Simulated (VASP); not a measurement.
# Gap, carriers and strain in BeSe (F-43m), part 3 of 3

Aim: the gap of BeSe, the masses at its band edges and their response to strain. The start is a cell from a database of measured crystal structures.

VASP 6.6.1, plane waves and PAW; the level of theory is named at each step.

So far. Step 12 (Bands of the strained cell, strain hydrostatic 0.5 %): On this path the gap is indirect, 2.41 eV, with the valence top at Γ and the conduction bottom at X. The least direct gap is 4.40 eV. Step 14 (Bands of the strained cell, strain along x -0.5 %): The run ends at a pressure of 1.27 GPa.

The database entry behind the starting cell differs from later determinations by our own check (about 1.3 % short), so it need not match the best structure at ambient conditions.

### Step 18. Orbitals for bands with HSE06

This step: PBE; plane waves and PAW (Be, Se) (VASP 6.6.1).

The hybrid starts from PBE orbitals, which saves many expensive cycles.

The input, INCAR:

```
SYSTEM = BeSe
PREC = Accurate
ENCUT = 400
EDIFF = 1E-05
NELM = 100
ISMEAR = 0
SIGMA = 0.02
LREAL = .FALSE.
ALGO = Normal
GGA = PE
NBANDS = 10
LORBIT = 11
LWAVE = .TRUE.
LCHARG = .FALSE.
KPAR = 4
```

The input, POSCAR:

```
BeSe
1.0
    0.0000000000      2.5350000000      2.5350000000
    2.5350000000      0.0000000000      2.5350000000
    2.5350000000      2.5350000000      0.0000000000
Be Se
1 1
Direct
    0.0000000000      0.0000000000      0.0000000000
    0.2500000000      0.2500000000      0.2500000000
```

The input, KPOINTS:

```
Automatic mesh
0
Gamma
6 6 6
0 0 0
```

Potentials, in the order of the species: Be and Se (LDA family, release 64).

Run with:

```console
$ mpirun -np 4 vasp_std
```

It took 2.2 s on 4 MPI ranks of Intel Xeon 6975P-C (Granite Rapids), shared host; peak memory 0.48 GiB; 4 s of CPU time.

The PAW data sets were made with LDA, a small mismatch for this functional.

A gap read on the k-mesh alone can miss the band edges.

Numbers from this step:

* SCF cycles: 11
* bands: 10
* irreducible k-points: 16
* symmetry operations: 24
* free energy (TOTEN): -8.799 eV
* Fermi energy: 4.102 eV
* pressure: 5.296 GPa
* gap on the k-mesh: 2.529 eV
* least direct gap on the k-mesh: 4.678 eV

At this level the gap is 2.53 eV on the k-mesh of the self-consistent run, which can miss the band edges.

### Step 19. Bands with HSE06

This step: HSE06; plane waves and PAW (Be, Se) (VASP 6.6.1).

A quarter of screened exact exchange corrects much of the semilocal gap error; its cost forces a coarser mesh.

The input, INCAR:

```
SYSTEM = BeSe
PREC = Accurate
ENCUT = 400
EDIFF = 1E-06
NELM = 100
ISMEAR = 0
SIGMA = 0.02
LREAL = .FALSE.
ALGO = Normal
LHFCALC = .TRUE.
AEXX = 0.25
GGA = PE
HFSCREEN = 0.2
LASPH = .TRUE.
NBANDS = 10
PRECFOCK = Fast
LORBIT = 11
LWAVE = .FALSE.
LCHARG = .FALSE.
KPAR = 4
ISIF = 2
```

POSCAR is that of step 18.

KPOINTS is that of step 18.

The input, KPOINTS_OPT:

```
Line mode
8
Line-mode
Reciprocal
  0.00000000   0.00000000   0.00000000 GAMMA
  0.50000000   0.00000000   0.50000000 X

  0.50000000   0.00000000   0.50000000 X
  0.50000000   0.25000000   0.75000000 W

  0.50000000   0.25000000   0.75000000 W
  0.37500000   0.37500000   0.75000000 K

  0.37500000   0.37500000   0.75000000 K
  0.00000000   0.00000000   0.00000000 GAMMA

  0.00000000   0.00000000   0.00000000 GAMMA
  0.50000000   0.50000000   0.50000000 L

  0.50000000   0.50000000   0.50000000 L
  0.62500000   0.25000000   0.62500000 U

  0.62500000   0.25000000   0.62500000 U
  0.50000000   0.25000000   0.75000000 W

  0.50000000   0.25000000   0.75000000 W
  0.50000000   0.50000000   0.50000000 L

  0.50000000   0.50000000   0.50000000 L
  0.37500000   0.37500000   0.75000000 K

  0.62500000   0.25000000   0.62500000 U
  0.50000000   0.00000000   0.50000000 X
```

The WAVECAR or CHGCAR of an earlier step is read.

Run with:

```console
$ mpirun -np 4 vasp_std
```

The job ended after 2.6 min (4 MPI ranks; peak memory 0.98 GiB).

This step gave:

* SCF cycles: 9
* free energy (TOTEN): -10.09 eV
* Fermi energy: 3.506 eV
* pressure: 3.525 GPa
* least gap on mesh and path: 3.402 eV
* least direct gap on mesh and path: 5.811 eV

The electronic bands at the labelled points (eV, zero at the valence-band top; v1 is the highest filled band, c1 the lowest empty one):

```csv
point,v3,v2,v1,c1,c2,c3,c4
Γ,0.00,0.00,0.00,5.81,6.10,6.10,6.10
0.57 of the way,-3.84,-2.17,-2.17,4.44,6.43,10.19,10.19
X,-5.84,-3.04,-3.04,3.40,5.11,13.68,13.68
0.43 of the way,-5.64,-3.47,-3.35,4.39,5.97,12.17,12.61
W,-5.06,-4.37,-3.76,7.18,8.51,8.57,9.53
0.43 of the way,-5.21,-4.47,-3.25,5.92,8.16,9.67,10.54
K,-5.34,-4.60,-2.54,4.64,8.01,11.35,11.84
0.43 of the way,-4.60,-2.98,-0.95,6.49,7.80,8.19,9.40
Γ,0.00,0.00,0.00,5.81,6.10,6.10,6.10
0.43 of the way,-3.16,-0.57,-0.57,5.72,6.95,6.95,9.28
L,-6.56,-1.23,-1.23,5.53,7.08,7.08,11.35
0.57 of the way,-6.00,-3.34,-1.91,5.50,8.65,9.00,10.74
U,-5.34,-4.60,-2.54,4.64,8.01,11.35,11.84
0.43 of the way,-5.26,-4.52,-2.98,5.41,8.10,10.17,11.00
W,-5.06,-4.37,-3.76,7.18,8.51,8.57,9.53
0.43 of the way,-5.82,-3.59,-2.38,6.60,7.08,10.39,11.06
L,-6.56,-1.23,-1.23,5.53,7.08,7.08,11.35
0.43 of the way,-6.24,-2.62,-1.66,5.84,7.69,8.22,11.45
K,-5.34,-4.60,-2.54,4.64,8.01,11.35,11.84
jump to U,-5.34,-4.60,-2.54,4.64,8.01,11.35,11.84
0.43 of the way,-5.66,-3.79,-2.87,4.04,6.05,12.70,12.90
X,-5.84,-3.04,-3.04,3.40,5.11,13.68,13.68
```

Of the projections kept (Be, Se), the largest for each band there; the rest of the weight can lie on other orbitals:

```csv
point,v3,v2,v1,c1,c2,c3,c4
Γ,Se 0.89,Se 0.89,Se 0.89,Se 0.63,Be 0.71,Be 0.71,Be 0.71
X,Se 0.65,Se 0.74,Se 0.74,Se 0.51,Be 0.59,Be 0.59,Be 0.59
W,Se 0.61,Se 0.79,Se 0.71,Se 0.94,Be 0.60,Be 0.69,Se 0.56
K,Se 0.63,Se 0.74,Se 0.76,Be 0.51,Se 0.55,Be 0.54,Be 0.62
Γ,Se 0.89,Se 0.89,Se 0.89,Se 0.63,Be 0.71,Be 0.71,Be 0.71
L,Se 0.65,Se 0.80,Se 0.80,Be 0.56,Be 0.57,Be 0.57,Se 0.54
```

At this level the gap is 3.40 eV. At 3.5 GPa the cell is away from the equilibrium volume of this level: left free, it would expand.

### Step 20. What came out

| Quantity | Value |
| --- | --- |
| gap, LDA | 2.38 eV |
| gap with spin-orbit coupling | 2.23 eV |
| gap, HSE06 without spin-orbit coupling | 3.40 eV |
| electron masses, over edge bands and x, y, z, with spin-orbit coupling | 0.26 to 0.83 electron masses |
| hole masses, over edge bands and x, y, z, with spin-orbit coupling | 0.27 to 0.42 electron masses |
| mean electronic dielectric constant | 6.13 |

**Reading.** In this F-43m structure, which need not be the stable phase, the LDA gap is 2.38 eV and indirect; the smallest direct gap is 4.52 eV. Spin-orbit coupling changes the gap by -0.15 eV. HSE06, on a coarser mesh, gives 3.40 eV, 1.03 eV more. The two step lengths give masses within 1 % of each other, so the edges are near parabolic along x, y and z; other directions were not tested. The strain series leaves spin-orbit coupling out, which changes how the degenerate top splits under uniaxial strain, so those slopes would differ with it. Stretching all axes by 0.5 % moves the gap by +33 meV. Where a small direct gap sets a mass, a semilocal functional that makes the gap too small makes the mass too light; phonons, excitons and temperature are left out.

[Lines on the potential files, build, host, timing and source positions are cut from VASP's logs without a mark.]

[Logs are printed without paths, hosts, clocks, repeated set-up lines and the standing remarks that a program may print on its own settings, such as how far it seeks lower states.]

[Hosts, paths, dates, database ids (printed as entryN), source tags and the programs' standing remarks are cut or masked in the printed files.]

[In band tables of VASP the shares of atoms and orbitals are scaled to a sum of 1 inside the atoms' spheres.]
